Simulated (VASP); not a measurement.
# A VASP study of ZnS (Wurtzite-6H) (AM05): structure first, properties next, part 3 of 6

What structure does ZnS (Wurtzite-6H) take at this level, and what are its properties? The start is a cell from a database of measured crystal structures.

VASP 6.6.1, plane waves and PAW; the level of theory is named at each step.

So far, gap on the k-mesh (eV): step 2 (full relaxation (AM05)) 2.21.

The database entry behind the starting cell has ideal inner coordinates that were not refined, so it need not match the best structure at ambient conditions.

## (5) Bands along the symmetry lines (AM05)

Level of this step: AM05; plane waves and PAW (Zn, S) (VASP).

The mesh alone shows little of the dispersion and can miss band extrema, so KPOINTS_OPT adds a path through the symmetry points after the self-consistent cycle.

INCAR reads:

```
SYSTEM = ZnS
PREC = Accurate
ENCUT = 400
EDIFF = 1E-06
NELM = 100
ISMEAR = 0
SIGMA = 0.05
LREAL = .FALSE.
ALGO = Normal
GGA = AM
NBANDS = 82
LORBIT = 11
LWAVE = .FALSE.
LCHARG = .FALSE.
KPAR = 4
NCORE = 2
```

POSCAR reads:

```
ZnS
1.0
    3.7959909386      0.0000000000      0.0000000000
   -1.8979954693      3.2874245853      0.0000000000
    0.0000000000      0.0000000000     18.6128496718
Zn S
6 6
Direct
    0.0000000000      0.0000000000      0.9999934030
    0.0000000000      0.0000000000      0.4999934030
    0.3333333333      0.6666666667      0.1667599821
    0.6666666667      0.3333333333      0.6667599821
    0.6666666667      0.3333333333      0.3333164738
    0.3333333333      0.6666666667      0.8333164738
    0.0000000000      0.0000000000      0.1251289240
    0.0000000000      0.0000000000      0.6251289240
    0.3333333333      0.6666666667      0.2916313528
    0.6666666667      0.3333333333      0.7916313528
    0.6666666667      0.3333333333      0.4581698643
    0.3333333333      0.6666666667      0.9581698643
```

KPOINTS reads:

```
Automatic mesh
0
Gamma
6 6 1
0 0 0
```

KPOINTS_OPT reads:

```
Line mode
12
Line-mode
Reciprocal
  0.00000000   0.00000000   0.00000000 GAMMA
  0.50000000   0.00000000   0.00000000 M

  0.50000000   0.00000000   0.00000000 M
  0.33333333   0.33333333   0.00000000 K

  0.33333333   0.33333333   0.00000000 K
  0.00000000   0.00000000   0.00000000 GAMMA

  0.00000000   0.00000000   0.00000000 GAMMA
  0.00000000   0.00000000   0.50000000 A

  0.00000000   0.00000000   0.50000000 A
  0.50000000   0.00000000   0.50000000 L

  0.50000000   0.00000000   0.50000000 L
  0.33333333   0.33333333   0.50000000 H

  0.33333333   0.33333333   0.50000000 H
  0.00000000   0.00000000   0.50000000 A

  0.50000000   0.00000000   0.50000000 L
  0.50000000   0.00000000   0.00000000 M

  0.33333333   0.33333333   0.00000000 K
  0.33333333   0.33333333   0.50000000 H
```

The projector-augmented-wave data sets are Zn and S (PBE family, release 64).

On the command line:

```bash
> mpirun -np 8 vasp_std
```

Output:

```text
[... set-up lines as in an earlier step ...]
 entering main loop
       N       E                     dE             d eps       ncg     rms          rms(c)
DAV:   1     0.848496564467E+03    0.84850E+03   -0.39484E+04  1148   0.134E+03
DAV:   2     0.920667627693E+02   -0.75643E+03   -0.69879E+03  1148   0.347E+02
DAV:   3    -0.378283768515E+02   -0.12990E+03   -0.12554E+03  1274   0.136E+02
DAV:   4    -0.450871009394E+02   -0.72587E+01   -0.71986E+01  1352   0.338E+01
DAV:   5    -0.452033102720E+02   -0.11621E+00   -0.11612E+00  1312   0.420E+00    0.173E+01
DAV:   6    -0.428389779491E+02    0.23643E+01   -0.40919E+00  1632   0.362E+01    0.130E+01
DAV:   7    -0.428685470604E+02   -0.29569E-01   -0.41256E+00  1320   0.694E+00    0.401E+00
DAV:   8    -0.428154736480E+02    0.53073E-01   -0.12514E-01  1304   0.134E+00    0.127E+00
DAV:   9    -0.428050094301E+02    0.10464E-01   -0.69778E-02  1408   0.120E+00    0.430E-01
DAV:  10    -0.428055811984E+02   -0.57177E-03   -0.39662E-03  1384   0.508E-01    0.205E-01
DAV:  11    -0.428063475015E+02   -0.76630E-03   -0.10300E-03  1256   0.301E-01    0.132E-01
DAV:  12    -0.428063866150E+02   -0.39114E-04   -0.23564E-04  1352   0.189E-01    0.158E-02
DAV:  13    -0.428063997789E+02   -0.13164E-04   -0.47107E-05  1280   0.395E-02    0.229E-02
DAV:  14    -0.428064174566E+02   -0.17678E-04   -0.32459E-05  1216   0.385E-02    0.137E-02
DAV:  15    -0.428064159393E+02    0.15173E-05   -0.51355E-06  1432   0.324E-02    0.618E-03
DAV:  16    -0.428064161604E+02   -0.22107E-06   -0.12552E-06   888   0.742E-03
   1 F= -.42806416E+02 E0= -.42806416E+02  d E =-.114670E-12
 Start KPOINTS_OPT (optional k-point list driver)
k-point batch [1-7\108]
       N       E                     dE             ncg
DAV:   1     0.403701205011E+04    0.48727E+03     1148
DAV:   2    -0.135368627296E+04   -0.53907E+04     1148
DAV:   3    -0.231718079837E+04   -0.96349E+03     1294
DAV:   4    -0.237145246692E+04   -0.54272E+02     1326
DAV:   5    -0.237226370843E+04   -0.81124E+00     1272
DAV:   6    -0.237228235808E+04   -0.18650E-01     1376
DAV:   7    -0.237228288466E+04   -0.52658E-03     1312
DAV:   8    -0.237228290293E+04   -0.18265E-04     1376
DAV:   9    -0.237228290349E+04   -0.56270E-06      896
[...]
k-point batch [106-108\108]
       N       E                     dE             ncg
DAV:   1     0.148602640141E+05   -0.82910E+04      492
DAV:   2     0.126023565765E+05   -0.22579E+04      492
DAV:   3     0.122308215738E+05   -0.37154E+03      542
DAV:   4     0.122113580156E+05   -0.19464E+02      608
DAV:   5     0.122110809009E+05   -0.27711E+00      576
DAV:   6     0.122110746559E+05   -0.62450E-02      608
DAV:   7     0.122110745066E+05   -0.14929E-03      576
DAV:   8     0.122110745020E+05   -0.45220E-05      616
DAV:   9     0.122110745019E+05   -0.12462E-06      424
```

It took 2.5 min on 8 MPI ranks of Intel Xeon Platinum 8259CL at 2.50GHz (Skylake/Cascade Lake), shared host; peak memory 2.2 GiB; 19 min of CPU time.

Parts of OUTCAR (step 5):

```text
   k-points           NKPTS =      7   k-points in BZ     NKDIM =      7   number of bands    NBANDS=     82

   NELECT =     108.0000    total number of electrons

 E-fermi :   2.5011

 k-point     1 :       0.0000    0.0000    0.0000
  band No.  band energies     occupation
    ...
     50       2.0086      2.00000
     51       2.0086      2.00000
     52       2.2343      2.00000
     53       2.2595      2.00000
     54       2.2595      2.00000
     55       4.4649      0.00000
     56       5.4684      0.00000
     57       5.5382      0.00000
     58       5.5857      0.00000
     59       5.6623      0.00000
    ...

  Total       -0.0854066     -0.0854066     -0.0644547      0.0000000      0.0000000     -0.0000000
  in kB       -0.5891263     -0.5891263     -0.4446017      0.0000000      0.0000000     -0.0000000
  external PRESSURE =      -0.5409514 kB  Pullay stress =       0.0000000 kB

 POSITION                                       TOTAL-FORCE (eV/Angst)
 -----------------------------------------------------------------------------------
      0.00000      0.00000     18.61273         0.000000     -0.000000      0.004135
      0.00000      0.00000      9.30630         0.000000     -0.000000      0.004135
     -0.00000      2.19162      3.10388        -0.000000      0.000000      0.003737
      1.89800      1.09581     12.41030         0.000000      0.000000      0.003737
      1.89800      1.09581      6.20397        -0.000000     -0.000000     -0.008848
     -0.00000      2.19162     15.51039         0.000000     -0.000000     -0.008848
      0.00000      0.00000      2.32901         0.000000      0.000000     -0.004138
      0.00000      0.00000     11.63543         0.000000     -0.000000     -0.004138
     -0.00000      2.19162      5.42809        -0.000000     -0.000000      0.003641
      1.89800      1.09581     14.73452         0.000000     -0.000000      0.003641
      1.89800      1.09581      8.52785        -0.000000     -0.000000      0.001473
     -0.00000      2.19162     17.83427         0.000000      0.000000      0.001473
 -----------------------------------------------------------------------------------
    total drift:                               -0.000002     -0.000004      0.001177

  FREE ENERGIE OF THE ION-ELECTRON SYSTEM (eV)
  ---------------------------------------------------
  free  energy   TOTEN  =       -42.8064161604 eV

  energy  without entropy=      -42.8064161604  energy(sigma->0) =      -42.80641616

[... 9 parts as in an earlier step ...]

[... 7 further parts left out ...]
```

This step gave:

* bands: 82
* Fermi energy: 2.501 eV
* pressure: -0.05410 GPa
* least gap on mesh and path: 2.205 eV
* least direct gap on mesh and path: 2.205 eV

The electronic bands at the labelled points (eV, zero at the valence-band top; v1 is the highest filled band, c1 the lowest empty one):

```
          point     v4     v3     v2     v1    c1    c2    c3    c4
              Γ  -0.25  -0.03   0.00   0.00  2.21  3.21  3.28  3.33
0.45 of the way  -0.74  -0.73  -0.45  -0.40  3.58  4.00  4.33  4.35
              M  -1.31  -1.30  -1.13  -0.91  3.41  3.52  3.56  3.84
0.45 of the way  -1.57  -1.48  -1.32  -1.29  3.92  4.21  4.28  4.40
              K  -1.96  -1.59  -1.54  -1.54  4.37  4.38  4.38  5.33
0.55 of the way  -1.07  -1.00  -0.83  -0.47  4.17  4.30  4.40  4.99
              Γ  -0.25  -0.03   0.00   0.00  2.21  3.21  3.28  3.33
0.45 of the way  -0.16  -0.16  -0.02  -0.02  2.33  3.07  3.23  3.31
              A  -0.07  -0.07  -0.07  -0.07  2.68  2.68  3.26  3.26
0.45 of the way  -0.64  -0.64  -0.49  -0.49  3.77  3.77  4.26  4.26
              L  -1.26  -1.26  -1.02  -1.02  3.33  3.33  3.81  3.81
0.45 of the way  -1.70  -1.70  -1.22  -1.22  3.91  3.91  4.60  4.60
              H  -1.76  -1.76  -1.61  -1.61  4.63  4.63  4.72  4.72
0.55 of the way  -1.06  -1.06  -0.58  -0.58  4.17  4.17  4.77  4.77
              A  -0.07  -0.07  -0.07  -0.07  2.68  2.68  3.26  3.26
      jump to L  -1.26  -1.26  -1.02  -1.02  3.33  3.33  3.81  3.81
0.45 of the way  -1.41  -1.17  -1.13  -0.94  3.31  3.44  3.76  3.79
              M  -1.31  -1.30  -1.13  -0.91  3.41  3.52  3.56  3.84
      jump to K  -1.96  -1.59  -1.54  -1.54  4.37  4.38  4.38  5.33
0.45 of the way  -1.90  -1.63  -1.56  -1.56  4.45  4.45  4.45  5.11
              H  -1.76  -1.76  -1.61  -1.61  4.63  4.63  4.72  4.72
```

Of the projections kept (Zn, S), the largest for each band there; the rest of the weight can lie on other orbitals:

```
point      v4      v3      v2      v1       c1       c2       c3       c4
    Γ  S 0.73  S 0.74  S 0.74  S 0.74  Zn 0.50  Zn 0.66  Zn 0.52  Zn 0.68
    M  S 0.70  S 0.70  S 0.70  S 0.72  Zn 0.70  Zn 0.78  Zn 0.70  Zn 0.67
    K  S 0.67  S 0.70  S 0.70  S 0.70  Zn 0.77  Zn 0.78  Zn 0.78  Zn 0.59
    Γ  S 0.73  S 0.74  S 0.74  S 0.74  Zn 0.50  Zn 0.66  Zn 0.52  Zn 0.68
    A  S 0.74  S 0.74  S 0.74  S 0.74   S 0.55   S 0.55  Zn 0.69  Zn 0.69
    L  S 0.69  S 0.69  S 0.71  S 0.71  Zn 0.73  Zn 0.73  Zn 0.77  Zn 0.77
```

The path finds the gap of the mesh within 0.02 eV, so the mesh comes close to both band edges.

## (6) Total and projected DOS (AM05)

A density of states needs more k-points than a total energy; ISMEAR = -5 takes tetrahedra, and LORBIT projects the states on the PAW spheres. The mesh is finer than in the run before.

INCAR, as its differences from that of step 5:

```diff
@@ -5,3 +5,3 @@
 NELM = 100
-ISMEAR = 0
+ISMEAR = -5
 SIGMA = 0.05
@@ -14,3 +14,3 @@
 LCHARG = .FALSE.
-KPAR = 4
-NCORE = 2
+KPAR = 8
+NEDOS = 2001
```

POSCAR is that of step 5.

KPOINTS reads:

```
Automatic mesh
0
Gamma
9 9 2
0 0 0
```

On the command line:

```bash
> mpirun -np 8 vasp_std
```

Output:

```text
[banner, memory and clock lines left out]
running    8 mpi-ranks, on    1 nodes
 distrk:  each k-point on    1 cores,    8 groups
 distr:  one band on    1 cores,    1 groups

 POSCAR found type information on POSCAR ZnS
 POSCAR found :  2 types and      12 ions
|                                                                             |
|           W    W    AA    RRRRR   N    N  II  N    N   GGGG   !!!           |
|           W    W   A  A   R    R  NN   N  II  NN   N  G    G  !!!           |
|           W    W  A    A  R    R  N N  N  II  N N  N  G       !!!           |
|           W WW W  AAAAAA  RRRRR   N  N N  II  N  N N  G  GGG   !            |
|           WW  WW  A    A  R   R   N   NN  II  N   NN  G    G                |
|           W    W  A    A  R    R  N    N  II  N    N   GGGG   !!!           |
|                                                                             |
|     For optimal performance we recommend to set                             |
|       NCORE = 2 up to number-of-cores-per-socket                            |
|     NCORE specifies how many cores store one orbital (NPAR=cpu/NCORE).      |
|     This setting can greatly improve the performance of VASP for DFT.       |
|     The default, NCORE=1 might be grossly inefficient on modern             |
|     multi-core architectures or massively parallel machines. Do your        |
|     Unfortunately you need to use the default for GW and RPA                |
|     calculations (for HF NCORE is supported but not extensively tested      |
|     yet).                                                                   |
|                                                                             |

 [... a notice as in an earlier step ...]

 LDA part: xc-table for (Slater+PW92), standard interpolation
 POSCAR, INCAR and KPOINTS ok, starting setup
 FFT: planning ... GRIDC
 FFT: planning ... GRID_SOFT
 FFT: planning ... GRID
 WAVECAR not read
 entering main loop
       N       E                     dE             d eps       ncg     rms          rms(c)
DAV:   1     0.858949536838E+03    0.85895E+03   -0.39509E+04  3936   0.134E+03
DAV:   2     0.964065743924E+02   -0.76254E+03   -0.70309E+03  3936   0.350E+02
DAV:   3    -0.373845954734E+02   -0.13379E+03   -0.12931E+03  4376   0.137E+02
DAV:   4    -0.450888154978E+02   -0.77042E+01   -0.76423E+01  4662   0.347E+01
DAV:   5    -0.452122626414E+02   -0.12345E+00   -0.12335E+00  4464   0.433E+00    0.173E+01
DAV:   6    -0.428534567415E+02    0.23588E+01   -0.40856E+00  5626   0.362E+01    0.130E+01
DAV:   7    -0.428833389356E+02   -0.29882E-01   -0.41160E+00  4464   0.695E+00    0.400E+00
DAV:   8    -0.428299178832E+02    0.53421E-01   -0.12502E-01  4452   0.136E+00    0.127E+00
DAV:   9    -0.428193869426E+02    0.10531E-01   -0.69716E-02  4780   0.122E+00    0.434E-01
DAV:  10    -0.428199684118E+02   -0.58147E-03   -0.41407E-03  4768   0.682E-01    0.214E-01
DAV:  11    -0.428206335708E+02   -0.66516E-03   -0.87814E-04  4290   0.482E-01    0.109E-01
DAV:  12    -0.428207800615E+02   -0.14649E-03   -0.38388E-04  4486   0.230E-01    0.227E-02
DAV:  13    -0.428207932586E+02   -0.13197E-04   -0.65501E-05  4760   0.381E-02    0.228E-02
DAV:  14    -0.428208089524E+02   -0.15694E-04   -0.15837E-05  4174   0.311E-02    0.732E-03
DAV:  15    -0.428208113326E+02   -0.23802E-05   -0.79359E-06  4408   0.410E-02    0.638E-03
DAV:  16    -0.428208115699E+02   -0.23728E-06   -0.21111E-06  3260   0.871E-03
   1 F= -.42820812E+02 E0= -.42820812E+02  d E =0.000000E+00
```

It took 67 s on 8 MPI ranks; peak memory 3.5 GiB; 8.6 min of CPU time.

OUTCAR, selected parts (step 6):

```text
   k-points           NKPTS =     24   k-points in BZ     NKDIM =     24   number of bands    NBANDS=     82

   NELECT =     108.0000    total number of electrons

 E-fermi :   2.2601

 k-point     1 :       0.0000    0.0000    0.0000
  band No.  band energies     occupation
    ...
     50       2.0069      2.00000
     51       2.0069      2.00000
     52       2.2325      2.00000
     53       2.2577      2.00000
     54       2.2577      2.00000
     55       4.4636      0.00000
     56       5.4676      0.00000
     57       5.5370      0.00000
     58       5.5849      0.00000
     59       5.6611      0.00000
    ...

  Total       -0.1595472     -0.1595472     -0.0715170      0.0000000      0.0000000      0.0000000
  in kB       -1.1005400     -1.1005400     -0.4933169      0.0000000      0.0000000      0.0000000
  external PRESSURE =      -0.8981323 kB  Pullay stress =       0.0000000 kB

 POSITION                                       TOTAL-FORCE (eV/Angst)
 -----------------------------------------------------------------------------------
      0.00000      0.00000     18.61273        -0.000000      0.000000      0.002962
      0.00000      0.00000      9.30630        -0.000000     -0.000000      0.002962
     -0.00000      2.19162      3.10388         0.000000     -0.000000      0.002235
      1.89800      1.09581     12.41030        -0.000000     -0.000000      0.002235
      1.89800      1.09581      6.20397         0.000000      0.000000     -0.010276
     -0.00000      2.19162     15.51039        -0.000000     -0.000000     -0.010276
      0.00000      0.00000      2.32901         0.000000     -0.000000     -0.002719
      0.00000      0.00000     11.63543        -0.000000      0.000000     -0.002719
     -0.00000      2.19162      5.42809        -0.000000     -0.000000      0.005189
      1.89800      1.09581     14.73452        -0.000000      0.000000      0.005189
      1.89800      1.09581      8.52785        -0.000000      0.000000      0.002609
     -0.00000      2.19162     17.83427        -0.000000     -0.000000      0.002609
 -----------------------------------------------------------------------------------
    total drift:                               -0.000002     -0.000004      0.001202

  FREE ENERGIE OF THE ION-ELECTRON SYSTEM (eV)
  ---------------------------------------------------
  free  energy   TOTEN  =       -42.8208115699 eV

  energy  without entropy=      -42.8208115699  energy(sigma->0) =      -42.82081157

[... 7 parts as in an earlier step ...]

[... 9 further parts left out ...]
```

This step gave:

- irreducible k-points: 24
- free energy (TOTEN): -42.82 eV
- Fermi energy: 2.260 eV
- pressure: -0.08981 GPa
- gap on the k-mesh: 2.206 eV
- least direct gap on the k-mesh: 2.206 eV

The density of states has structure finer than the step of the table below, so its rows give means over 0.5 eV, whole bins alone (the curve runs from -12.0 to 4.63 eV). Peaks (eV: height): total -6.32: 113, -5.90: 135; S p -6.40: 5.70, -4.74: 2.87, -2.09: 4.61, -1.26: 5.32; Zn d -6.32: 97.9, -5.90: 130; Zn s -6.40: 1.00, -5.82: 0.489, -4.74: 2.55; Zn p -6.32: 0.447, -2.09: 1.16, -1.67: 1.08, 4.30: 0.729.

States under -12.0 eV and over 4.6 eV are left out. Density of states against energy, zero at the valence-band top; means over each step; values in states/eV/cell:

```
energy (eV)   total      S p     Zn d    Zn s     Zn p      S s
       -7.0       0        0        0       0        0        0
       -6.5    44.4     2.44     37.4   0.448    0.159  0.00461
       -6.0    66.9     1.08     62.0   0.414    0.118   0.0883
       -5.5    8.03    0.112     7.19   0.123   0.0314    0.156
       -5.0    5.28     1.24    0.872    1.02    0.141   0.0570
       -4.5    8.38     1.89     1.70    1.59    0.192    0.182
       -4.0    4.02    0.908    0.906   0.620    0.124    0.157
       -3.5    2.83    0.722    0.544   0.306    0.144    0.113
       -3.0    6.97     2.22    0.848   0.316    0.611    0.115
       -2.5    8.10     2.87    0.847   0.235    0.767   0.0865
       -2.0    10.2     3.95     1.03   0.205    0.967   0.0788
       -1.5    11.1     4.71     1.16   0.120     1.01   0.0503
       -1.0    9.78     4.42     1.11  0.0646    0.780   0.0326
       -0.5    4.16     2.01    0.538  0.0129    0.257  0.00701
        0.0   0.686    0.351   0.0976  2.2e-4   0.0302   1.1e-4
        0.5       0        0        0       0        0        0
        1.0       0        0        0       0        0        0
        1.5       0        0        0       0        0        0
        2.0       0        0        0  2.5e-5        0   2.3e-5
        2.5  0.0438  0.00374        0  0.0109   3.1e-4   0.0103
        3.0   0.281   0.0328  0.00179  0.0664  0.00576   0.0577
        3.5    2.45    0.193   0.0602   0.484    0.150    0.277
        4.0    7.32    0.643    0.224    1.35    0.507    0.599
```

The gap on this mesh is 2.21 eV. In the top eV of the valence band the largest shares in the PAW spheres are S p 48 %, Zn d 13 % and Zn p 7 %; in the lowest eV of the conduction band, Zn s 24 %, S s 21 % and S p 11 %. The rest lies in smaller channels or between the spheres.

(Continued in part 4 of 6.)

[Lines on the potential files, build, host, timing and source positions are cut from VASP's logs without a mark.]

[Logs are printed without paths, hosts, clocks, repeated set-up lines and the standing remarks that a program may print on its own settings, such as how far it seeks lower states.]

[Hosts, paths, dates, database ids (printed as entryN), source tags and the programs' standing remarks are cut or masked in the printed files.]

[A measured line is paired with the nearest computed mode of its activity, which favours agreement.]

[In band tables of VASP the shares of atoms and orbitals are scaled to a sum of 1 inside the atoms' spheres.]
